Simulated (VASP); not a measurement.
# Te2Au (P-3m1) in VASP: further runs

Runs on Te2Au. Level: r2SCAN. Tasks: single point.

Program: VASP 6.6.1. These are calculated values, not measurements. Logs are shortened: lines on timing, memory, paths and dates and some standing lists are left out, and cuts for length are marked.

### Step 1. The cell of the first run

It takes space group P-3m1 (No. 164, trigonal). The conventional cell has a = 4.151 Å, b = 4.151 Å, c = 5.114 Å, α = 90.00°, β = 90.00°, γ = 120.00°. Within 3.9 Å of Te (site symmetry 3m) lie 3 Au at 2.82 Å and 6 Te at 3.22 to 3.81 Å. Within 3.7 Å of Au (site symmetry -3m) lie 6 Te at 2.82 Å.

### Step 2. Single point, r2SCAN (25.43 Å³/atom)

POSCAR reads:

```
Te2Au
1.0
    4.1505348398      0.0000000000      0.0000000000
   -2.0752674199      3.5944686106      0.0000000000
    0.0000000000      0.0000000000      5.1136287032
Te Au
2 1
Direct
    0.6666666667      0.3333333333      0.2902417409
    0.3333333333      0.6666666667      0.7097582591
    0.0000000000      0.0000000000      0.0000000000
```

INCAR.step1 reads:

```
ALGO = Normal ; EDIFF = 1E-4
ENCUT = 520 ; GGA = PE
ISMEAR = 0 ; LASPH = True
LCHARG = False ; LREAL = False
LWAVE = True ; NBANDS = 18
NELM = 60 ; PREC = Accurate
SIGMA = 0.1
```

INCAR.step2 reads:

```
ALGO = Normal ; EDIFF = 1E-6
ENCUT = 520 ; ISIF = 2
ISMEAR = 0 ; ISTART = 1
LASPH = True ; LCHARG = True
LELF = True ; LMIXTAU = True
LREAL = False ; LVHAR = True
LWAVE = False ; METAGGA = R2SCAN
NBANDS = 18 ; NELM = 60
PREC = Accurate ; SIGMA = 0.1
```

KPOINTS reads:

```
k-points
0
Gamma
  12 12 8
```

Potentials or basis: VASP PAW PBE potentials, release 64 (Te, Au).

The run is started by

```console
$ cat potpaw_PBE.64/Te/POTCAR potpaw_PBE.64/Au/POTCAR > POTCAR
$ cp INCAR.step1 INCAR
$ mpirun -np 1 vasp_std > vasp.out
$ cp INCAR.step2 INCAR
$ mpirun -np 1 vasp_std > vasp.out
```

OUTCAR:

```text
EDIFF = 1E-6
   ENCUT = 520
   ISIF = 2
   ISMEAR = 0
   ISTART = 1
   LASPH = True
   LREAL = False
   METAGGA = R2SCAN
   NELM = 60
   PREC = Accurate

 ion  position               nearest neighbor table
   1  0.667  0.333  0.290-   3 2.82   3 2.82   3 2.82   2 3.22   2 3.22   2 3.22
   2  0.333  0.667  0.710-   3 2.82   3 2.82   3 2.82   1 3.22   1 3.22   1 3.22
   3  0.000  0.000  0.000-   1 2.82   2 2.82   1 2.82   2 2.82   1 2.82   2 2.82

  LATTYP: Found a hexagonal cell.
 ALAT       =     4.1505348398
 C/A-ratio  =     1.2320409057

  Lattice vectors:

 A1 = (   4.1505348398,   0.0000000000,   0.0000000000)
 A2 = (  -2.0752674199,   3.5944686106,   0.0000000000)
 A3 = (   0.0000000000,   0.0000000000,   5.1136287032)

Analysis of symmetry for initial positions (statically):
=====================================================================
 Subroutine PRICEL returns:
 Original cell was already a primitive cell.

 Routine SETGRP: Setting up the symmetry group for a
 hexagonal supercell.

 Subroutine GETGRP returns: Found 12 space group operations
 (whereof 12 operations were pure point group operations)
 out of a pool of 24 trial point group operations.

The static configuration has the point symmetry D_3d.

Analysis of symmetry for dynamics (positions and initial velocities):
=====================================================================
 Subroutine PRICEL returns:
 Original cell was already a primitive cell.

 Routine SETGRP: Setting up the symmetry group for a
 hexagonal supercell.

 Subroutine GETGRP returns: Found 12 space group operations
 (whereof 12 operations were pure point group operations)
 out of a pool of 24 trial point group operations.

The dynamic configuration has the point symmetry D_3d.

 Subroutine INISYM returns: Found 12 space group operations
 (whereof 12 operations are pure point group operations),
 and found     1 'primitive' translations

----------------------------------------------------------------------------------------

                                     Primitive cell

  volume of cell :      76.2901

  direct lattice vectors                    reciprocal lattice vectors
     4.150534840  0.000000000  0.000000000     0.240932805  0.139102620  0.000000000
    -2.075267420  3.594468611  0.000000000     0.000000000  0.278205239  0.000000000
     0.000000000  0.000000000  5.113628703     0.000000000  0.000000000  0.195555849

  length of vectors
     4.150534840  4.150534840  5.113628703     0.278205239  0.278205239  0.195555849

  position of ions in fractional coordinates (direct lattice)
     0.666666667  0.333333333  0.290241741
     0.333333333  0.666666667  0.709758259
     0.000000000  0.000000000  0.000000000

  ion indices of the primitive-cell ions
   primitive index   ion index
                 1           1
                 2           2
                 3           3

----------------------------------------------------------------------------------------

 KPOINTS: k-points

Automatic generation of k-mesh.
 Grid dimensions read from file:
 generate k-points for:   12   12    8

 Generating k-lattice:

  Cartesian coordinates                     Fractional coordinates (reciprocal lattice)
     0.020077734  0.011591885  0.000000000     0.083333333  0.000000000  0.000000000
     0.000000000  0.023183770  0.000000000     0.000000000  0.083333333  0.000000000
     0.000000000  0.000000000  0.024444481     0.000000000  0.000000000  0.125000000

  Length of vectors
     0.023183770  0.023183770  0.024444481

  Shift w.r.t. Gamma in fractional coordinates (k-lattice)
     0.000000000  0.000000000  0.000000000

 Subroutine IBZKPT returns following result:
 ===========================================

 Found    131 irreducible k-points:

 Following reciprocal coordinates:
            Coordinates               Weight
  0.000000  0.000000  0.000000      1.000000
  0.083333 -0.000000  0.000000      6.000000
  0.166667  0.000000  0.000000      6.000000
  0.250000 -0.000000  0.000000      6.000000
  0.333333  0.000000  0.000000      6.000000
  0.416667  0.000000  0.000000      6.000000
[... 16 lines left out ...]
  0.166667  0.000000  0.125000      6.000000
  0.000000  0.166667  0.125000      6.000000
 [... further k-points ...]
   k-points           NKPTS =    131   k-points in BZ     NKDIM =    131   number of bands    NBANDS=     18
   number of dos      NEDOS =    301   number of ions     NIONS =      3
   total plane-waves  NPLWV =  40960
   dimension x,y,z NGX =    32 NGY =   32 NGZ =   40
   dimension x,y,z NGXF=    64 NGYF=   64 NGZF=   80
   ions per type =               2   1
   NGX,Y,Z   is equivalent  to a cutoff of  12.82, 12.82, 13.00 a.u.
   NGXF,Y,Z  is equivalent  to a cutoff of  25.63, 25.63, 26.01 a.u.
 SYSTEM =  unknown system
   PREC   = accura    normal or accurate (medium, high low for compatibility)
   ISTART =      1    job   : 0-new  1-cont  2-samecut
   ICHARG =      0    charge: 1-file 2-atom 10-const
   ISPIN  =      1    spin polarized calculation?
   LNONCOLLINEAR =      F non collinear calculations
   LSORBIT =      F    spin-orbit coupling
   LASPH  =      T    aspherical Exc in radial PAW
   ENCUT  =  520.0 eV  38.22 Ry    6.18 a.u.   7.72  7.72  9.51*2*pi/ulx,y,z
   NELM   =     60;   NELMIN=  2; NELMDL=  0     # of ELM steps
   EDIFF  = 0.1E-05   stopping-criterion for ELM
   LREAL  =      F    real-space projection
   EDIFFG = 0.1E-04   stopping-criterion for IOM
   NSW    =      0    number of steps for IOM
   IBRION =     -1    ionic relax: 0-MD 1-quasi-New 2-CG
   NFREE  =      0    steps in history (QN), initial steepest desc. (CG)
   ISIF   =      2    stress and relaxation
   ISYM   =      2    0-nonsym 1-usesym 2-fastsym
   POTIM  = 0.5000    time-step for ionic-motion
   TEBEG  =    0.0;   TEEND  =   0.0 temperature during run
   PSTRESS=    0.0 pullay stress
   NELECT =      23.0000    total number of electrons
   NUPDOWN=      -1.0000    fix difference up-down
   EMIN   =  10.00;   EMAX   =-10.00  energy-range for DOS
   EFERMI =   0.00;   METHOD = LEGACY
   ISMEAR =     0;   SIGMA  =   0.10  broadening in eV -4-tet -1-fermi 0-gaus
   EFERMI_NEDOS =   21; number of points for ismear=-14 and -15
   IALGO  =     38    algorithm
   IMIX   =      4    mixing-type and parameters
     AMIX     =   0.40;   BMIX     =  1.00
     AMIX_MAG =   1.60;   BMIX_MAG =  1.00
  volume/ion in A,a.u.               =      25.43       171.61
  Fermi-wavevector in a.u.,A,eV,Ry     =   1.097728  2.074405 16.395116  1.205007
  Thomas-Fermi vector in A             =   2.234093
   LORBIT       =      0    0 simple, 1 ext, 2 COOP (PROOUT), +10 PAW based schemes
   METAGGA = R2SCAN    functional components
   LHFCALC =     F    Hartree Fock is set to
   AEXX    =    0.0000 exact exchange contribution
   IVDW    =     0    specifies the selected vdW correction
   LEPSILON=     F    determine dielectric tensor
   LRPA    =     F    only Hartree local field effects (RPA)
 non-spin polarized calculation
 Gauss-broadening in eV      SIGMA  =   0.10
  energy-cutoff  :      520.00
  volume of cell :       76.29
 maximum number of plane-waves:      2079
 NGX is ok and might be reduce to    32
   NGX = 15   NGY = 15   NGZ = 19

 number of electron      22.9999999 magnetization

 Free energy of the ion-electron system (eV)
  ---------------------------------------------------
  ext. energy  EPLUGINS =         0.00000000
  ---------------------------------------------------
  free energy    TOTEN  =      -101.59347990 eV

  energy without entropy =     -101.58724965  energy(sigma->0) =     -101.59036477

 E-fermi :   7.8962     XC(G=0): -11.0009

 val. band max:        7.8869607841   @ k =   0.0833   0.0833   0.0000
 cond. band min:       7.8984017890   @ k =  -0.0833   0.5000   0.2500
 fundamental gap:      0.0114410049
 Fermi energy:         7.8962153948

 k-point     1 :       0.0000    0.0000    0.0000
  band No.  band energies     occupation
      1      -6.3063      2.00000
      2      -2.5401      2.00000
      3       1.0706      2.00000
      4       1.7843      2.00000
      5       1.7843      2.00000
      6       3.0220      2.00000
[... 10 lines left out ...]
     17      14.1615      0.00000
     18      17.3418      0.00000

 k-point     2 :       0.0833   -0.0000    0.0000
  band No.  band energies     occupation
      1      -6.2359      2.00000
      2      -2.5970      2.00000
      3       1.1516      2.00000
      4       1.8148      2.00000
      5       1.8759      2.00000
      6       2.9978      2.00000
[... 10 lines left out ...]
     17      14.2399      0.00000
     18      16.3277      0.00000

 k-point     3 :       0.1667    0.0000    0.0000
  band No.  band energies     occupation
      1      -6.0285      2.00000
      2      -2.7548      2.00000
      3       1.3820      2.00000
      4       1.9002      2.00000
      5       2.1252      2.00000
      6       2.9099      2.00000
[... 10 lines left out ...]
     17      14.3777      0.00000
     18      15.4203      0.00000

 k-point     4 :       0.2500   -0.0000    0.0000
  band No.  band energies     occupation
      1      -5.6980      2.00000
      2      -2.9899      2.00000
      3       1.7265      2.00000
      4       2.0189      2.00000
      5       2.3639      2.00000
      6       2.7164      2.00000
[... 10 lines left out ...]
     17      14.7787      0.00000
     18      14.8404      0.00000

 k-point     5 :       0.3333    0.0000    0.0000
  band No.  band energies     occupation
      1      -5.2725      2.00000
      2      -3.2879      2.00000
      3       1.8741      2.00000
      4       2.1315      2.00000
      5       2.1368      2.00000
      6       2.8955      2.00000
[... 10 lines left out ...]
     17      14.2175      0.00000
     18      15.6833      0.00000

 k-point     6 :       0.4167    0.0000    0.0000
  band No.  band energies     occupation
      1      -4.8107      2.00000
      2      -3.6352      2.00000
      3       1.3498      2.00000
      4       2.1999      2.00000
      5       2.4181      2.00000
      6       3.1470      2.00000
[... 10 lines left out ...]
     17      13.7763      0.00000
     18      17.0010      0.00000

 k-point     7 :       0.5000   -0.0000    0.0000
  band No.  band energies     occupation
      1      -4.5228      2.00000
      2      -3.8767      2.00000
      3       1.1478      2.00000
      4       2.2200      2.00000
      5       2.5045      2.00000
      6       3.2325      2.00000
[... 10 lines left out ...]
     17      13.6519      0.00000
     18      18.1642      0.00000

 k-point     8 :       0.0833    0.0833    0.0000
  band No.  band energies     occupation
      1      -6.0969      2.00000
      2      -2.7036      2.00000
      3       1.3046      2.00000
      4       1.8791      2.00000
      5       2.0426      2.00000
      6       2.9598      2.00000
[... 10 lines left out ...]
     17      14.4467      0.00000
     18      15.4577      0.00000
[... 229 lines left out ...]
     17      15.1352      0.00000
     18      17.5765      0.00000

 k-point    20 :       0.0000    0.0000    0.1250
  band No.  band energies     occupation
      1      -6.2250      2.00000
      2      -2.8448      2.00000
      3       1.3965      2.00000
      4       1.8000      2.00000
      5       1.8000      2.00000
      6       3.0170      2.00000
[... 10 lines left out ...]
     17      13.9859      0.00000
     18      16.6663      0.00000

 k-point    21 :       0.0833   -0.0000    0.1250
  band No.  band energies     occupation
      1      -6.1562      2.00000
      2      -2.8713      2.00000
      3       1.3605      2.00000
      4       1.8035      2.00000
      5       1.9837      2.00000
      6       2.9787      2.00000
[... 10 lines left out ...]
     17      14.5076      0.00000
     18      15.6985      0.00000

 k-point    22 :       0.0000    0.0833    0.1250
  band No.  band energies     occupation
      1      -6.1553      2.00000
      2      -2.8781      2.00000
      3       1.3834      2.00000
      4       1.8549      2.00000
      5       1.9252      2.00000
      6       2.9949      2.00000
[... 10 lines left out ...]
     17      14.1988      0.00000
     18      15.5801      0.00000

 k-point    23 :       0.1667    0.0000    0.1250
  band No.  band energies     occupation
      1      -5.9558      2.00000
      2      -2.9428      2.00000
      3       1.3531      2.00000
      4       1.8577      2.00000
      5       2.3319      2.00000
      6       2.8239      2.00000
[... 10 lines left out ...]
     17      15.1456      0.00000
     18      15.3406      0.00000

 k-point    24 :       0.0000    0.1667    0.1250
  band No.  band energies     occupation
      1      -5.9487      2.00000
      2      -2.9891      2.00000
      3       1.4911      2.00000
      4       1.9615      2.00000
      5       2.2032      2.00000
      6       2.9443      2.00000
[... 10 lines left out ...]
     17      14.2391      0.00000
     18      14.4768      0.00000

 [... further k-points ...]

------------------------ aborting loop because EDIFF is reached ----------------------------------------

  FORCE on cell =-STRESS in cart. coord.  units (eV):
  Direction    XX          YY          ZZ          XY          YZ          ZX
  --------------------------------------------------------------------------------------
  -------------------------------------------------------------------------------------
  Total        1.1030165      1.1030165      1.0967255     -0.0000000      0.0000000     -0.0000000
  in kB       23.1645911     23.1645911     23.0324739     -0.0000000      0.0000000     -0.0000000
  external PRESSURE =      23.1205520 kB  Pullay stress =       0.0000000 kB

 VOLUME and BASIS-vectors are now :
 -----------------------------------------------------------------------------
  energy-cutoff  :      520.00
  volume of cell :       76.29
      direct lattice vectors                 reciprocal lattice vectors
     4.150534840  0.000000000  0.000000000     0.240932805  0.139102620  0.000000000
    -2.075267420  3.594468611  0.000000000     0.000000000  0.278205239  0.000000000
     0.000000000  0.000000000  5.113628703     0.000000000  0.000000000  0.195555849

 POSITION                                       TOTAL-FORCE (eV/Angst)
 -----------------------------------------------------------------------------------
      2.07527      1.19816      1.48419        -0.000000      0.000000      0.000933
     -0.00000      2.39631      3.62944         0.000000     -0.000000     -0.000933
      0.00000      0.00000      0.00000         0.000000      0.000000     -0.000000
 -----------------------------------------------------------------------------------
    total drift:                                0.000000      0.000000     -0.000000

  FREE ENERGIE OF THE ION-ELECTRON SYSTEM (eV)
  ---------------------------------------------------
  free  energy   TOTEN  =      -101.5934799001 eV

  energy  without entropy=     -101.5872496471  energy(sigma->0) =     -101.59036477
```

Run time: 12 min. Hardware: 1 thread of Intel Xeon 8259CL, shared host; peak memory 0.33 GiB.

What came out:

| Quantity | Value |
| --- | --- |
| Free energy | -101.5935 eV |
| Pressure | 2.3 GPa |
| Band gap on the k mesh | zero (an odd number of electrons rules out a gap without spin polarisation) |

Levels at points of the mesh, in eV from the Fermi level:
```csv
k point,band 9,band 10,band 11,band 12,band 13,band 14
"(0.00, 0.00, 0.00)",-0.47,-0.47,-0.43,-0.43,1.18,3.45
"(0.50, 0.00, 0.00)",-3.80,-3.68,-2.70,-1.04,2.06,3.94
"(0.00, 0.00, 0.50)",-1.99,-1.75,-1.75,1.44,1.44,4.52
"(0.50, 0.00, 0.50)",-4.40,-1.77,-1.05,-0.65,0.48,4.29
```

Caveat: the PAW data sets were made with another functional, which shifts forces and pressure a little; spin-orbit coupling is left out, which moves the levels of the heavy elements; an odd number of electrons without spin polarisation forces a metal; a magnetic or distorted state may lie lower.

(Continued in part 2 of 2.)

The gap in the log of VASP goes by the Fermi energy; the results here count the filled bands.